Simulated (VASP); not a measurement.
# Si30P (a cell with a defect) in VASP: single point with r2SCAN

Aim: the single point of Si30P (a cell with a defect) with r2SCAN.

Everything below comes from runs of VASP 6.6.1. Logs are shortened: lines on timing, memory, paths and dates and some standing lists are left out, and cuts for length are marked.

## (1) The cell of the first run

The cell holds a defect, 31 atoms: a = 9.474 Å, b = 9.474 Å, c = 9.474 Å, α = 109.47°, β = 109.47°, γ = 109.47°.

## (2) Single point, r2SCAN

File POSCAR:

```
Si30P
1.0
   -5.4697269702      5.4697269702      5.4697269702
    5.4697269702     -5.4697269702      5.4697269702
    5.4697269702      5.4697269702     -5.4697269702
Si P
30 1
Direct
    0.0052584205      0.0172239837      0.2521625901
   -0.0066200222      0.2430255793     -0.0060050882
    0.0067244621      0.5027098998      0.7515359920
    0.0002589949      0.7465112837      0.4993270278
    0.2496289041     -0.0004692126     -0.0007337385
    0.2523816893      0.2646614753      0.7460327602
    0.2476471143      0.7413666764      0.2591302776
    0.4881964063     -0.0178472351      0.7400937131
    0.5095641912      0.2542619392      0.4991040365
    0.5021614940      0.4975775999      0.2571335040
    0.4988637781      0.7486727308      0.0046617768
    0.7522174282     -0.0017186362      0.4992644617
    0.7552483961      0.2508187992      0.2475927972
    0.7494337816      0.4992831746     -0.0008089183
    0.7444338264      0.7400526599      0.7416817543
    0.0051142686      0.0035965304      0.4992999594
    0.0186955929      0.2837868265      0.2618192336
   -0.0008314720      0.4970674788     -0.0026061825
   -0.0020404438      0.7486771735      0.7496424341
    0.2513734662      0.0010449605      0.2535397034
    0.2491298030      0.2523140569     -0.0018761062
    0.2558736289      0.5220202623      0.7370121532
    0.2350668519      0.7073327385      0.5000410823
    0.5016452357     -0.0003150835      0.0018399916
    0.4970196501      0.2467765251      0.7447973382
    0.4996124042      0.7473026711      0.2555333614
    0.7432831634     -0.0088550346      0.7429900585
    0.7575764280      0.2506569259      0.4994086875
    0.7476797380      0.4982694085      0.2489868240
    0.7501766479      0.7531066997      0.0002743684
    0.4977261531      0.4942962387      0.4992933564
```

File INCAR.step1:

```
SYSTEM = Si30P
  ALGO = Normal
  EDIFF = 1E-5
  ENCUT = 440
  GGA = PE
  GGA_COMPAT = .FALSE.
  ISMEAR = -1
  LASPH = .TRUE.
  LCHARG = .FALSE.
  LREAL = Auto
  LWAVE = .TRUE.
  NBANDS = 84
  NELECT = 126.0
  NELM = 120
  PREC = Accurate
  SIGMA = 0.01
```

File INCAR.step2:

```
SYSTEM = Si30P
  ALGO = Normal
  EDIFF = 1E-6
  ENCUT = 440
  GGA_COMPAT = .FALSE.
  ISIF = 2
  ISMEAR = -1
  ISTART = 1
  LASPH = .TRUE.
  LCHARG = .FALSE.
  LMIXTAU = .TRUE.
  LREAL = Auto
  LWAVE = .FALSE.
  METAGGA = R2SCAN
  NBANDS = 84
  NELECT = 126.0
  NELM = 120
  PREC = Accurate
  SIGMA = 0.01
```

File KPOINTS:

```
Automatic mesh
0
Gamma
  1 1 1
  0.25 0.25 0.25
```

Potentials or basis: VASP PAW PBE potentials, release 64 (Si, P).

On the command line:

```bash
$ cat potpaw_PBE.64/Si/POTCAR potpaw_PBE.64/P/POTCAR > POTCAR
$ cp INCAR.step1 INCAR
$ mpirun -np 1 vasp_std > vasp.out
$ cp INCAR.step2 INCAR
$ mpirun -np 1 vasp_std > vasp.out
```

OUTCAR:

```text
SYSTEM = Si30P
   EDIFF = 1E-6
   ENCUT = 440
   ISIF = 2
   ISMEAR = -1
   ISTART = 1
   LASPH = .TRUE.
   LREAL = Auto
   METAGGA = R2SCAN
   NELECT = 126.0
   NELM = 120
   PREC = Accurate

 ion  position               nearest neighbor table
   1  0.005  0.017  0.252-  20 2.38  16 2.39  30 2.44  17 2.45
   2  0.993  0.243  0.994-  17 2.35  27 2.38  18 2.38  21 2.38
   3  0.007  0.503  0.752-  22 2.36  19 2.36  18 2.37  28 2.38
   4  0.000  0.747  0.499-  19 2.37  29 2.37  23 2.37  16 2.42
   5  0.250  1.000  0.999-  19 2.38  24 2.38  20 2.40  21 2.40
   6  0.252  0.265  0.746-  25 2.38  16 2.39  21 2.44  22 2.46
[... 8 lines left out ...]
  15  0.744  0.740  0.742-  31 2.32  19 2.35  27 2.38  30 2.39
  16  0.005  0.004  0.499-  12 2.38   6 2.39   1 2.39   4 2.42
  17  0.019  0.284  0.262-   2 2.35  13 2.36   1 2.45
  18  0.999  0.497  0.997-   3 2.37   2 2.38  14 2.38   7 2.39
  19  0.998  0.749  0.750-  15 2.35   3 2.36   4 2.37   5 2.38
  20  0.251  0.001  0.254-   1 2.38   9 2.39   5 2.40   7 2.47
  21  0.249  0.252  0.998-   2 2.38  10 2.39   5 2.40   6 2.44
  22  0.256  0.522  0.737-  11 2.35   3 2.36   6 2.46
  23  0.235  0.707  0.500-   4 2.37   8 2.44   7 2.44
  24  0.502  1.000  0.002-  13 2.37  11 2.38   5 2.38   8 2.39
  25  0.497  0.247  0.745-   6 2.38   9 2.39  14 2.40   8 2.47
  26  0.500  0.747  0.256-  12 2.36  11 2.38  10 2.38   7 2.38
  27  0.743  0.991  0.743-  12 2.36   2 2.38  15 2.38   8 2.38
  28  0.758  0.251  0.499-   9 2.36  12 2.37  13 2.38   3 2.38
  29  0.748  0.498  0.249-  10 2.35  13 2.36   4 2.37  14 2.38
  30  0.750  0.753  0.000-  11 2.38  15 2.39  14 2.40   1 2.44
  31  0.498  0.494  0.499-   9 2.31  10 2.32  15 2.32

  LATTYP: Found a body centered cubic cell.
 ALAT       =    10.9394539404

  Lattice vectors:

 A1 = (  -5.4697269702,   5.4697269702,   5.4697269702)
 A2 = (   5.4697269702,  -5.4697269702,   5.4697269702)
 A3 = (   5.4697269702,   5.4697269702,  -5.4697269702)

Analysis of symmetry for initial positions (statically):
=====================================================================
 Subroutine PRICEL returns:
 Original cell was already a primitive cell.

 Routine SETGRP: Setting up the symmetry group for a
 body centered cubic supercell.

 Subroutine GETGRP returns: Found  1 space group operations
 (whereof  1 operations were pure point group operations)
 out of a pool of 48 trial point group operations.

The static configuration has the point symmetry C_1 .

Analysis of symmetry for dynamics (positions and initial velocities):
=====================================================================
 Subroutine PRICEL returns:
 Original cell was already a primitive cell.

 Routine SETGRP: Setting up the symmetry group for a
 body centered cubic supercell.

 Subroutine GETGRP returns: Found  1 space group operations
 (whereof  1 operations were pure point group operations)
 out of a pool of 48 trial point group operations.

The dynamic configuration has the point symmetry C_1 .

 Subroutine INISYM returns: Found  1 space group operations
 (whereof  1 operations are pure point group operations),
 and found     1 'primitive' translations

----------------------------------------------------------------------------------------

                                     Primitive cell

  volume of cell :     654.5713

  direct lattice vectors                    reciprocal lattice vectors
    -5.469726970  5.469726970  5.469726970     0.000000000  0.091412241  0.091412241
     5.469726970 -5.469726970  5.469726970     0.091412241  0.000000000  0.091412241
     5.469726970  5.469726970 -5.469726970     0.091412241  0.091412241  0.000000000

  length of vectors
     9.473845016  9.473845016  9.473845016     0.129276431  0.129276431  0.129276431

  position of ions in fractional coordinates (direct lattice)
     0.005258420  0.017223984  0.252162590
     0.993379978  0.243025579  0.993994912
     0.006724462  0.502709900  0.751535992
     0.000258995  0.746511284  0.499327028
     0.249628904  0.999530787  0.999266261
     0.252381689  0.264661475  0.746032760
[... 23 lines left out ...]
     0.750176648  0.753106700  0.000274368
     0.497726153  0.494296239  0.499293356

  ion indices of the primitive-cell ions
   primitive index   ion index
                 1           1
                 2           2
                 3           3
                 4           4
                 5           5
                 6           6
[... 23 lines left out ...]
                30          30
                31          31

----------------------------------------------------------------------------------------

 KPOINTS: Automatic mesh

Automatic generation of k-mesh.
 Grid dimensions read from file:
 generate k-points for:    1    1    1

 Generating k-lattice:

  Cartesian coordinates                     Fractional coordinates (reciprocal lattice)
     0.000000000  0.091412241  0.091412241     1.000000000  0.000000000  0.000000000
     0.091412241  0.000000000  0.091412241     0.000000000  1.000000000  0.000000000
     0.091412241  0.091412241  0.000000000     0.000000000  0.000000000  1.000000000

  Length of vectors
     0.129276431  0.129276431  0.129276431

  Shift w.r.t. Gamma in fractional coordinates (k-lattice)
     0.250000000  0.250000000  0.250000000

 Subroutine IBZKPT returns following result:
 ===========================================

 Found      1 irreducible k-points:

 Following reciprocal coordinates:
            Coordinates               Weight
  0.250000  0.250000  0.250000      2.000000
   k-points           NKPTS =      1   k-points in BZ     NKDIM =      1   number of bands    NBANDS=     84
   number of dos      NEDOS =    301   number of ions     NIONS =     31
   total plane-waves  NPLWV = 343000
   dimension x,y,z NGX =    70 NGY =   70 NGZ =   70
   dimension x,y,z NGXF=   140 NGYF=  140 NGZF=  140
   ions per type =              30   1
   NGX,Y,Z   is equivalent  to a cutoff of  12.28, 12.28, 12.28 a.u.
   NGXF,Y,Z  is equivalent  to a cutoff of  24.57, 24.57, 24.57 a.u.
 SYSTEM =  Si30P
   PREC   = accura    normal or accurate (medium, high low for compatibility)
   ISTART =      1    job   : 0-new  1-cont  2-samecut
   ICHARG =      0    charge: 1-file 2-atom 10-const
   ISPIN  =      1    spin polarized calculation?
   LNONCOLLINEAR =      F non collinear calculations
   LSORBIT =      F    spin-orbit coupling
   LASPH  =      T    aspherical Exc in radial PAW
   ENCUT  =  440.0 eV  32.34 Ry    5.69 a.u.  16.20 16.20 16.20*2*pi/ulx,y,z
   NELM   =    120;   NELMIN=  2; NELMDL=  0     # of ELM steps
   EDIFF  = 0.1E-05   stopping-criterion for ELM
   LREAL  =      T    real-space projection
   EDIFFG = 0.1E-04   stopping-criterion for IOM
   NSW    =      0    number of steps for IOM
   IBRION =     -1    ionic relax: 0-MD 1-quasi-New 2-CG
   NFREE  =      0    steps in history (QN), initial steepest desc. (CG)
   ISIF   =      2    stress and relaxation
   ISYM   =      2    0-nonsym 1-usesym 2-fastsym
   POTIM  = 0.5000    time-step for ionic-motion
   TEBEG  =    0.0;   TEEND  =   0.0 temperature during run
   PSTRESS=    0.0 pullay stress
   NELECT =     126.0000    total number of electrons
   NUPDOWN=      -1.0000    fix difference up-down
   EMIN   =  10.00;   EMAX   =-10.00  energy-range for DOS
   EFERMI =   0.00;   METHOD = LEGACY
   ISMEAR =    -1;   SIGMA  =   0.01  broadening in eV -4-tet -1-fermi 0-gaus
   EFERMI_NEDOS =   21; number of points for ismear=-14 and -15
   IALGO  =     38    algorithm
   IMIX   =      4    mixing-type and parameters
     AMIX     =   0.40;   BMIX     =  1.00
     AMIX_MAG =   1.60;   BMIX_MAG =  1.00
  volume/ion in A,a.u.               =      21.12       142.49
  Fermi-wavevector in a.u.,A,eV,Ry     =   0.945249  1.786261 12.156736  0.893495
  Thomas-Fermi vector in A             =   2.073132
   LORBIT       =      0    0 simple, 1 ext, 2 COOP (PROOUT), +10 PAW based schemes
   METAGGA = R2SCAN    functional components
   LHFCALC =     F    Hartree Fock is set to
   AEXX    =    0.0000 exact exchange contribution
   IVDW    =     0    specifies the selected vdW correction
   LEPSILON=     F    determine dielectric tensor
   LRPA    =     F    only Hartree local field effects (RPA)
 non-spin polarized calculation
  energy-cutoff  :      440.00
  volume of cell :      654.57
 maximum number of plane-waves:     13700
 NGX is ok and might be reduce to    64
   NGX = 33   NGY = 33   NGZ = 33

 number of electron     126.0000001 magnetization

 Free energy of the ion-electron system (eV)
  ---------------------------------------------------
  ext. energy  EPLUGINS =         0.00000000
  ---------------------------------------------------
  free energy    TOTEN  =      -261.01528001 eV

  energy without entropy =     -261.01527798  energy(sigma->0) =     -261.01527899

 E-fermi :   5.8431     XC(G=0):  -9.6787

 val. band max:        5.7181489838   @ k =   0.2500   0.2500   0.2500
 cond. band min:       5.9680264693   @ k =   0.2500   0.2500   0.2500
 fundamental gap:      0.2498774856
 Fermi energy:         5.8430877501

 k-point     1 :       0.2500    0.2500    0.2500
  band No.  band energies     occupation
      1      -7.0044      2.00000
      2      -6.2374      2.00000
      3      -6.2301      2.00000
      4      -6.0955      2.00000
      5      -5.2328      2.00000
      6      -4.4273      2.00000
[... 67 lines left out ...]
     74       7.2319      0.00000
     75       7.2371      0.00000
 [bands above 75 left out]

------------------------ aborting loop because EDIFF is reached ----------------------------------------

  FORCE on cell =-STRESS in cart. coord.  units (eV):
  Direction    XX          YY          ZZ          XY          YZ          ZX
  --------------------------------------------------------------------------------------
  -------------------------------------------------------------------------------------
  Total       -1.1697031     -1.4040154     -9.8775014      1.4247339      7.1960607     -6.9907508
  in kB       -2.8630523     -3.4365725    -24.1769073      3.4872847     17.6136134    -17.1110817
  external PRESSURE =     -10.1588440 kB  Pullay stress =       0.0000000 kB

 VOLUME and BASIS-vectors are now :
 -----------------------------------------------------------------------------
  energy-cutoff  :      440.00
  volume of cell :      654.57
      direct lattice vectors                 reciprocal lattice vectors
    -5.469726970  5.469726970  5.469726970     0.000000000  0.091412241  0.091412241
     5.469726970 -5.469726970  5.469726970     0.091412241  0.000000000  0.091412241
     5.469726970  5.469726970 -5.469726970     0.091412241  0.091412241  0.000000000

 POSITION                                       TOTAL-FORCE (eV/Angst)
 -----------------------------------------------------------------------------------
      1.44471      1.31381     -1.25629        -0.006719      0.048293      0.002362
      1.33265      9.54111      1.32592         0.034785      0.015333     -0.000222
      6.82360      1.39779     -1.32423        -0.001503     -0.025564      0.019018
      6.81298     -1.35061      1.35345        -0.002477      0.006455     -0.024269
      9.56747      1.36396      1.36685        -0.009686      0.007615     -0.003775
      4.14776      4.01343     -1.25251        -0.045607      0.009506     -0.004126
[... 23 lines left out ...]
      0.01753     -0.01453      8.22105        -0.001493     -0.009855     -0.007770
      2.71224      2.74976      2.69509        -0.119037      0.130944      0.126141
 -----------------------------------------------------------------------------------
    total drift:                               -0.008916      0.011187     -0.001053

  FREE ENERGIE OF THE ION-ELECTRON SYSTEM (eV)
  ---------------------------------------------------
  free  energy   TOTEN  =      -261.0152800066 eV

  energy  without entropy=     -261.0152779827  energy(sigma->0) =     -261.01527899
```

Wall time 7 min (1 thread of Intel Xeon (Emerald Rapids), shared host); peak memory 0.76 GiB.

Results:

| Property | Result |
| --- | --- |
| Free energy | -261.0153 eV |
| Largest force | 0.217 eV/Å |

Forces on the atoms (eV/Å):
```
Si  -0.007  0.048  0.002
Si   0.035  0.015  0.000
Si  -0.002 -0.026  0.019
Si  -0.002  0.006 -0.024
Si  -0.010  0.008 -0.004
Si  -0.046  0.010 -0.004
Si  -0.062 -0.011  0.016
Si   0.011  0.055  0.015
Si   0.053 -0.043 -0.001
Si   0.025  0.003 -0.021
Si  -0.010 -0.032 -0.001
Si   0.000 -0.003 -0.021
Si   0.019 -0.003  0.015
Si  -0.006  0.010 -0.002
Si  -0.022 -0.033 -0.031
Si   0.007 -0.012  0.008
Si  -0.126 -0.143 -0.078
Si  -0.005 -0.005  0.009
Si  -0.007 -0.007 -0.004
Si   0.017 -0.006  0.002
Si   0.010  0.008 -0.007
Si   0.137  0.131 -0.070
Si   0.076 -0.080  0.019
Si   0.003  0.008  0.002
Si   0.009 -0.015  0.009
Si   0.001 -0.010  0.011
Si   0.010  0.002  0.015
Si   0.004 -0.008  0.009
Si   0.006  0.014 -0.001
Si  -0.001 -0.010 -0.008
P   -0.119  0.131  0.126
```

Levels at points of the mesh, in eV from the Fermi level:
```tsv
k point	band 61	band 62	band 63	band 64	band 65	band 66
(0.25, 0.25, 0.25)	-1.26	-0.87	-0.12	0.12	0.91	1.07
```

Caveat: the k points lie up to 0.81 Å⁻¹ apart, too coarse for converged energies, forces and pressures; the cell carries a net charge on a neutralising background, which shifts energy and pressure; the cell is charged against a uniform background, so pressure and absolute levels hang on convention; the PAW data sets were made with another functional, which shifts forces and pressure a little.
